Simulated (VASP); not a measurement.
# Fluorides: formation energies at one level

Wanted: formation energies of MgF2, CaF2 and CuF2 on one footing.

Calculated with VASP 6.6.1; r2SCAN; plane waves and PAW (Mg, F), in the first sound run; inputs show where later runs differ.

## 1. The structure

The structure is tetragonal, space group P4_2/mnm (No. 136). The conventional cell has a = 4.621 Å, b = 4.621 Å, c = 3.016 Å, α = 90.00°, β = 90.00°, γ = 90.00°. Nearest to Mg lie 6 F at 1.98 Å. Nearest to F lie 3 Mg at 1.98 Å. Farther neighbours and most contacts between anions are not listed.

## 2. Relax the crystal, r2SCAN

One member in full, MgF2: cell and atoms relax.

Level: r2SCAN; plane waves and PAW (Mg, F).

File INCAR:

```
SYSTEM = MgF2
PREC = Accurate
ENCUT = 520
EDIFF = 1E-07
NELM = 120
ISMEAR = 1
SIGMA = 0.1
LREAL = .FALSE.
ALGO = Normal
METAGGA = R2SCAN
LASPH = .TRUE.
NBANDS = 22
LORBIT = 11
LWAVE = .FALSE.
LCHARG = .FALSE.
KPAR = 2
IBRION = 2
NSW = 40
ISIF = 3
EDIFFG = -0.01
POTIM = 0.4
```

File POSCAR:

```
MgF2
1.0
    4.6213000000      0.0000000000      0.0000000000
    0.0000000000      4.6213000000      0.0000000000
    0.0000000000      0.0000000000      3.0159000000
Mg F
2 4
Direct
    0.0000000000      0.0000000000      0.0000000000
    0.5000000000      0.5000000000      0.5000000000
    0.3028000000      0.3028000000      0.0000000000
    0.1972000000      0.8028000000      0.5000000000
    0.6972000000      0.6972000000      0.0000000000
    0.8028000000      0.1972000000      0.5000000000
```

File KPOINTS:

```
Automatic mesh
0
Gamma
7 7 11
0 0 0
```

Potentials, in the order of the species: Mg and F (PBE family, release 64).

On the command line:

```sh
> mpirun -np 2 vasp_std
```

Output:

```text
[banner, memory and clock lines left out]
running    2 mpi-ranks, on    1 nodes
[...]
|                                                                             |
|               ----> ADVICE to this user running VASP <----                  |
|                                                                             |
|     You enforced a specific xc type in the INCAR file but a different       |
|     [... a line on the potential file left out ...]
|     I HOPE YOU KNOW WHAT YOU ARE DOING!                                     |
|                                                                             |

 LDA part: xc-table for (None), standard interpolation
 POSCAR, INCAR and KPOINTS ok, starting setup
[...]
entering main loop
       N       E                     dE             d eps       ncg     rms          rms(c)
DAV:   1     0.167555832112E+03    0.16756E+03   -0.18609E+04  2752   0.140E+03
DAV:   2    -0.466413071404E+02   -0.21420E+03   -0.20623E+03  3302   0.326E+02
DAV:   3    -0.555257677647E+02   -0.88845E+01   -0.88598E+01  3276   0.660E+01
DAV:   4    -0.555737157655E+02   -0.47948E-01   -0.47944E-01  2946   0.562E+00
[...]
DAV:  12    -0.438341390778E+02    0.79021E-05   -0.17552E-04  3024   0.107E-01    0.189E-02
DAV:  13    -0.438341350498E+02    0.40280E-05   -0.14984E-05  3078   0.320E-02    0.258E-03
DAV:  14    -0.438341349717E+02    0.78053E-07   -0.50195E-07  3018   0.637E-03
   1 F= -.43834135E+02 E0= -.43834303E+02  d E =-.438341E+02
[... from here on, the cycles between the ionic steps are left out ...]
   2 F= -.43835274E+02 E0= -.43835441E+02  d E =-.113861E-02
   3 F= -.43835866E+02 E0= -.43836033E+02  d E =-.173124E-02
   4 F= -.43835870E+02 E0= -.43836037E+02  d E =-.173489E-02
   5 F= -.43835978E+02 E0= -.43836145E+02  d E =-.108468E-03
 trial-energy change:   -0.000108  1 .order   -0.000105   -0.000184   -0.000026
 step:   1.4691(harm=  1.4983)  dis= 0.00081  next Energy=   -43.835980 (dE=-0.110E-03)
 reached required accuracy - stopping structural energy minimisation
```

The job ended after 3 min (2 MPI ranks of Intel Xeon 6975P-C (Granite Rapids), shared host; peak memory 0.44 GiB; 6 min of CPU time).

The logs omit lines about the potential files and the build; timing stands in the text.

From OUTCAR (step 2):

```text
  Total        0.0062123      0.0062123      0.0149104      0.0000000      0.0000000      0.0000000
  in kB        0.1546856      0.1546856      0.3712699      0.0000000      0.0000000      0.0000000
  external PRESSURE =       0.2268804 kB  Pullay stress =       0.0000000 kB

 POSITION                                       TOTAL-FORCE (eV/Angst)
 -----------------------------------------------------------------------------------
      0.00000      0.00000      0.00000         0.000000      0.000000     -0.000000
      2.30252      2.30252      1.51710         0.000000      0.000000     -0.000000
      1.39397      1.39397      0.00000         0.006126      0.006126      0.000000
      0.90855      3.69649      1.51710        -0.006126      0.006126     -0.000000
      3.21107      3.21107      3.03420        -0.006126     -0.006126     -0.000000
      3.69649      0.90855      1.51710         0.006126     -0.006126     -0.000000
 -----------------------------------------------------------------------------------
    total drift:                                0.000000     -0.000000      0.000000

  FREE ENERGIE OF THE ION-ELECTRON SYSTEM (eV)
  ---------------------------------------------------
  free  energy   TOTEN  =       -43.8359783340 eV

  energy  without entropy=      -43.8364785690  energy(sigma->0) =      -43.83614508

 reached required accuracy - stopping structural energy minimisation

[... 3 further parts left out ...]
[key lines of the parts left out:]
E-fermi :  -1.7582
```

This run gave:

| Property | Result |
| --- | --- |
| energy(sigma→0) of the program | -43.8361 eV |
| stress, compression positive | xx, yy, zz 0.02, 0.02, 0.04 GPa |
| volume | 64.344 Å³ |
| ionic steps | 5 |

## 3. Density of states, r2SCAN

Tetrahedra on a denser mesh give the density of states; the gap in the table is that of the relaxation mesh.

Level: r2SCAN; plane waves and PAW (Mg, F).

File INCAR:

```
SYSTEM = MgF2
PREC = Accurate
ENCUT = 520
EDIFF = 1E-06
NELM = 100
ISMEAR = -5
SIGMA = 0.1
LREAL = .FALSE.
ALGO = Normal
METAGGA = R2SCAN
LASPH = .TRUE.
NBANDS = 32
LORBIT = 11
LWAVE = .FALSE.
LCHARG = .FALSE.
KPAR = 2
NEDOS = 2001
```

File POSCAR:

```
MgF2
1.0
    4.6050355634      0.0000000000      0.0000000000
    0.0000000000      4.6050355634      0.0000000000
    0.0000000000      0.0000000000      3.0341970751
Mg F
2 4
Direct
    0.0000000000      0.0000000000      0.0000000000
    0.5000000000      0.5000000000      0.5000000000
    0.3027055757      0.3027055757      0.0000000000
    0.1972944243      0.8027055757      0.5000000000
    0.6972944243      0.6972944243      0.0000000000
    0.8027055757      0.1972944243      0.5000000000
```

File KPOINTS:

```
Automatic mesh
0
Gamma
10 10 15
0 0 0
```

On the command line:

```sh
> mpirun -np 2 vasp_std
```

Output:

```text
[banner, memory and clock lines left out]
running    2 mpi-ranks, on    1 nodes
[...]
[... a notice as in an earlier step ...]

 LDA part: xc-table for (None), standard interpolation
 POSCAR, INCAR and KPOINTS ok, starting setup
[...]
entering main loop
       N       E                     dE             d eps       ncg     rms          rms(c)
DAV:   1     0.130847537612E+03    0.13085E+03   -0.17718E+04 11528   0.966E+02
DAV:   2    -0.493424904796E+02   -0.18019E+03   -0.17498E+03 12824   0.252E+02
DAV:   3    -0.555544930223E+02   -0.62120E+01   -0.61913E+01 13136   0.414E+01
DAV:   4    -0.555812259760E+02   -0.26733E-01   -0.26732E-01 11528   0.307E+00
[...]
DAV:  12    -0.438361178022E+02    0.28788E-05   -0.14481E-04 11800   0.829E-02    0.257E-02
DAV:  13    -0.438361114862E+02    0.63161E-05   -0.14665E-05 12128   0.265E-02    0.444E-03
DAV:  14    -0.438361112798E+02    0.20635E-06   -0.10228E-06  9224   0.769E-03
   1 F= -.43836111E+02 E0= -.43836111E+02  d E =0.000000E+00
```

The job ended after 3.3 min (2 MPI ranks; peak memory 0.71 GiB).

Parts of OUTCAR (step 3):

```text
  Total        0.0077344      0.0077344      0.0261488      0.0000000      0.0000000      0.0000000
  in kB        0.1925876      0.1925876      0.6511075      0.0000000      0.0000000      0.0000000
  external PRESSURE =       0.3454275 kB  Pullay stress =       0.0000000 kB

 POSITION                                       TOTAL-FORCE (eV/Angst)
 -----------------------------------------------------------------------------------
      0.00000      0.00000      0.00000         0.000000      0.000000      0.000000
      2.30252      2.30252      1.51710         0.000000      0.000000      0.000000
      1.39397      1.39397      0.00000         0.006181      0.006181     -0.000000
      0.90855      3.69649      1.51710        -0.006181      0.006181      0.000000
      3.21107      3.21107      0.00000        -0.006181     -0.006181      0.000000
      3.69649      0.90855      1.51710         0.006181     -0.006181      0.000000
 -----------------------------------------------------------------------------------
    total drift:                                0.000000      0.000000      0.000000

  FREE ENERGIE OF THE ION-ELECTRON SYSTEM (eV)
  ---------------------------------------------------
  free  energy   TOTEN  =       -43.8361112798 eV

  energy  without entropy=      -43.8361112798  energy(sigma->0) =      -43.83611128

[... 3 further parts left out ...]
[key lines of the parts left out:]
E-fermi :  -1.7649
```

Read from the output:

```
energy(sigma→0) of the program : -43.8361 eV
```

The run ends at a pressure of 0.03 GPa, with forces up to 0.0087 eV/Å.

## 4. Reference F2, r2SCAN

Level: r2SCAN; plane waves and PAW (F).

System, named by how it was started: F2. The cell holds 2 atoms: 2 F. Its edges and angles: a = 11.000 Å, b = 11.500 Å, c = 14.000 Å, α = 90.0°, β = 90.0°, γ = 90.0°. Vacuum lies along a, b and c.

File INCAR:

```
SYSTEM = F
PREC = Accurate
ENCUT = 520
EDIFF = 1E-06
NELM = 120
ISMEAR = 0
SIGMA = 0.01
LREAL = .FALSE.
ALGO = Normal
METAGGA = R2SCAN
LASPH = .TRUE.
NBANDS = 13
LORBIT = 11
LWAVE = .FALSE.
LCHARG = .FALSE.
NCORE = 2
IBRION = 2
NSW = 20
ISIF = 2
EDIFFG = -0.03
POTIM = 0.4
MAXMIX = 40
ISYM = 0
```

File POSCAR:

```
F
1.0
   11.0000000000      0.0000000000      0.0000000000
    0.0000000000     11.5000000000      0.0000000000
    0.0000000000      0.0000000000     14.0000000000
F
2
Direct
    0.5000000000      0.5000000000      0.4496428600
    0.5000000000      0.5000000000      0.5503571400
```

File KPOINTS:

```
Automatic mesh
0
Gamma
1 1 1
0 0 0
```

Potentials, in the order of the species: F (PBE family, release 64).

On the command line:

```sh
> mpirun -np 2 vasp_gam
```

Output:

```text
[banner, memory and clock lines left out]
running    2 mpi-ranks, on    1 nodes
[...]
[... a notice as in an earlier step ...]

 LDA part: xc-table for (None), standard interpolation
 POSCAR, INCAR and KPOINTS ok, starting setup
[...]
entering main loop
       N       E                     dE             d eps       ncg     rms          rms(c)
DAV:   1     0.193949771786E+03    0.19395E+03   -0.33737E+03    34   0.600E+02
DAV:   2     0.741662219698E+02   -0.11978E+03   -0.11802E+03    39   0.118E+02
DAV:   3     0.125602061326E+01   -0.72910E+02   -0.57609E+02    36   0.103E+02
DAV:   4    -0.114874984106E+02   -0.12744E+02   -0.12741E+02    26   0.554E+01
[...]
DAV:  19    -0.613668211753E+01   -0.12383E-05   -0.68358E-08    36   0.370E-03    0.308E-04
DAV:  20    -0.613668331767E+01   -0.12001E-05   -0.16000E-07    26   0.562E-03    0.169E-04
DAV:  21    -0.613668350747E+01   -0.18980E-06   -0.34324E-08    18   0.258E-03
   1 F= -.61366835E+01 E0= -.61366835E+01  d E =-.613668E+01
[...]
reached required accuracy - stopping structural energy minimisation
```

Run time: 81 s. Hardware: 2 MPI ranks; peak memory 1.6 GiB.

Parts of OUTCAR (step 4):

```text
  Total       -0.1151203     -0.1105364     -0.0902887      0.0000000      0.0000000     -0.0000003
  in kB       -0.1041463     -0.0999994     -0.0816818      0.0000000      0.0000000     -0.0000003
  external PRESSURE =      -0.0952758 kB  Pullay stress =       0.0000000 kB

 POSITION                                       TOTAL-FORCE (eV/Angst)
 -----------------------------------------------------------------------------------
      5.50000      5.75000      6.29500        -0.000001      0.000000     -0.019001
      5.50000      5.75000      7.70500         0.000001     -0.000000      0.019001
 -----------------------------------------------------------------------------------
    total drift:                               -0.000001     -0.000000      0.000007

  FREE ENERGIE OF THE ION-ELECTRON SYSTEM (eV)
  ---------------------------------------------------
  free  energy   TOTEN  =        -6.1366835075 eV

  energy  without entropy=       -6.1366835075  energy(sigma->0) =       -6.13668351

[... 1 part as in an earlier step ...]

[... 3 further parts left out ...]
[key lines of the parts left out:]
E-fermi :  -9.7859
```

Numbers from this step:

```
energy(sigma→0) of the program : -6.1367 eV
ionic steps                    : 1
```

## 5. Reference Mg, r2SCAN

This step took 2 runs in a row; the last is shown.

Level: r2SCAN; plane waves and PAW (Mg).

System, named by how it was started: Mg. Symmetry: P6_3/mmc, No. 194, hexagonal system. Conventional cell: a = 3.186 Å, b = 3.186 Å, c = 5.092 Å, α = 90.00°, β = 90.00°, γ = 120.00°. Nearest to Mg lie 12 Mg at 3.14 to 3.19 Å.

File INCAR:

```
SYSTEM = Mg
PREC = Accurate
ENCUT = 520
EDIFF = 1E-07
NELM = 120
ISMEAR = 1
SIGMA = 0.15
LREAL = .FALSE.
ALGO = Normal
METAGGA = R2SCAN
LASPH = .TRUE.
NBANDS = 8
LORBIT = 11
LWAVE = .FALSE.
LCHARG = .FALSE.
KPAR = 2
IBRION = 2
NSW = 40
ISIF = 3
EDIFFG = -0.005
POTIM = 0.4
```

File POSCAR:

```
Mg
1.0
    3.1863046501      0.0000000000      0.0000000000
   -1.5931523251      2.7594207712      0.0000000000
    0.0000000000      0.0000000000      5.0919698369
Mg
2
Direct
    0.0000000000      0.0000000000      0.0000000000
    0.3333333333      0.6666666667      0.5000000000
```

File KPOINTS:

```
Automatic mesh
0
Gamma
15 15 8
0 0 0
```

Potentials, in the order of the species: Mg (PBE family, release 64).

On the command line:

```sh
> mpirun -np 2 vasp_std
```

Output:

```text
[banner, memory and clock lines left out]
running    2 mpi-ranks, on    1 nodes
[...]
[... a notice as in an earlier step ...]

 LDA part: xc-table for (None), standard interpolation
 POSCAR, INCAR and KPOINTS ok, starting setup
[...]
entering main loop
       N       E                     dE             d eps       ncg     rms          rms(c)
DAV:   1    -0.569240969630E+01   -0.56924E+01   -0.14869E+03  2192   0.361E+02
DAV:   2    -0.831567613208E+01   -0.26233E+01   -0.25539E+01  2928   0.240E+01
DAV:   3    -0.833317784024E+01   -0.17502E-01   -0.17459E-01  2856   0.246E+00
DAV:   4    -0.833322835314E+01   -0.50513E-04   -0.50512E-04  3200   0.113E-01
[...]
DAV:  10    -0.829840496986E+01   -0.74322E-06   -0.17973E-07  3128   0.273E-03    0.623E-04
DAV:  11    -0.829840545021E+01   -0.48034E-06   -0.96546E-09  1592   0.903E-04    0.570E-05
DAV:  12    -0.829840543544E+01    0.14767E-07   -0.11857E-10  1448   0.782E-05
   1 F= -.82984054E+01 E0= -.82982828E+01  d E =-.829841E+01
[...]
reached required accuracy - stopping structural energy minimisation
```

It took 25 s on 2 MPI ranks; peak memory 0.36 GiB.

Parts of OUTCAR (step 5):

```text
   k-points           NKPTS =    135   k-points in BZ     NKDIM =    135   number of bands    NBANDS=      8

   ENCUT  =  520.0 eV  38.22 Ry    6.18 a.u.   5.92  5.92  9.47*2*pi/ulx,y,z

   NELECT =       4.0000    total number of electrons

 E-fermi :   2.7815

 k-point     1 :       0.0000    0.0000    0.0000
  band No.  band energies     occupation
      1      -4.7215      2.00000
      2       0.9247      2.00000
      3       1.7380      2.00000
      4      14.4522      0.00000
      5      14.4522      0.00000
      6      14.6220      0.00000
      7      14.6220      0.00000
      8      15.5940      0.00000

  Total        0.0032200      0.0032200      0.0033174     -0.0000000      0.0000000      0.0000000
  in kB        0.1152314      0.1152314      0.1187180     -0.0000000      0.0000000      0.0000000
  external PRESSURE =       0.1163936 kB  Pullay stress =       0.0000000 kB

 POSITION                                       TOTAL-FORCE (eV/Angst)
 -----------------------------------------------------------------------------------
      0.00000      0.00000      0.00000        -0.000000      0.000000      0.000000
     -0.00000      1.83961      2.54598         0.000000      0.000000      0.000000
 -----------------------------------------------------------------------------------
    total drift:                               -0.000000      0.000000      0.000000

  FREE ENERGIE OF THE ION-ELECTRON SYSTEM (eV)
  ---------------------------------------------------
  free  energy   TOTEN  =        -8.2984054354 eV

  energy  without entropy=       -8.2980374894  energy(sigma->0) =       -8.29828279

[... 1 part as in an earlier step ...]

[... 15 further parts left out ...]
```

Numbers from this step:

```
energy(sigma→0) of the program : -8.2983 eV
stress, compression positive   : xx, yy, zz 0.01, 0.01, 0.01 GPa
volume                         : 44.770 Å³
ionic steps                    : 1
```

By hand, from the ends of the relaxations: [-43.8361 − 2 × (-4.1491) − 4 × (-3.0683)] / 6 = -3.877 eV/atom.

## 6. The table

The other members went through these steps as far as the tables show, with one cutoff, and the other elements were relaxed alike; 20 runs are not shown, of which 5 ended short or failed. The session took 11 core hours (wall time by ranks) on a shared machine.

Left out, since the last relaxation ended short or, for a magnet, lost its moment: YF3 (Pnma) and InF3 (R-3c). Begun without a formation energy, since its run or a reference did not finish: HfF4 (C2/c).

```tsv
compound	space group	atoms	volume (Å³/atom)	formation energy (eV/atom)	gap on the mesh (eV)
MgF2	P4_2/mnm	6	10.724	-3.877	8.108
CaF2	Fm-3m	3	13.511	-4.261	7.976
CuF2	P2_1/c	6	11.371	-1.713	0.000
```

## 7. Outcome

```json
{
 "MgF2 (P4_2/mnm)": "-3.88 eV/atom",
 "CaF2 (Fm-3m)": "-4.26 eV/atom",
 "CuF2 (P2_1/c)": "-1.71 eV/atom"
}
```

CaF2 has the lowest formation energy per atom (-4.26 eV) and CuF2 the highest (-1.71 eV). The binding of the gas molecule carries an error of the functional, which shifts each formation energy in step with its share of that element. Elements and compounds start from ASE's table, typed cells or database entries, forms which need not be the lowest. CuF2 ran without spin polarisation or a Hubbard term, though open d shells in such compounds tend to order magnetically and open a gap. Static energies: no zero-point or thermal terms. The meshes of the relaxations leave a few meV per atom open.

[Lines on the potential files, build, host, timing and source positions are cut from VASP's logs without a mark.]

[Logs are printed without paths, hosts, clocks, repeated set-up lines and the standing remarks that a program may print on its own settings, such as how far it seeks lower states.]

[Hosts, paths, dates, database ids (printed as entryN), source tags and the programs' standing remarks are cut or masked in the printed files.]

[In band tables of VASP the shares of atoms and orbitals are scaled to a sum of 1 inside the atoms' spheres.]
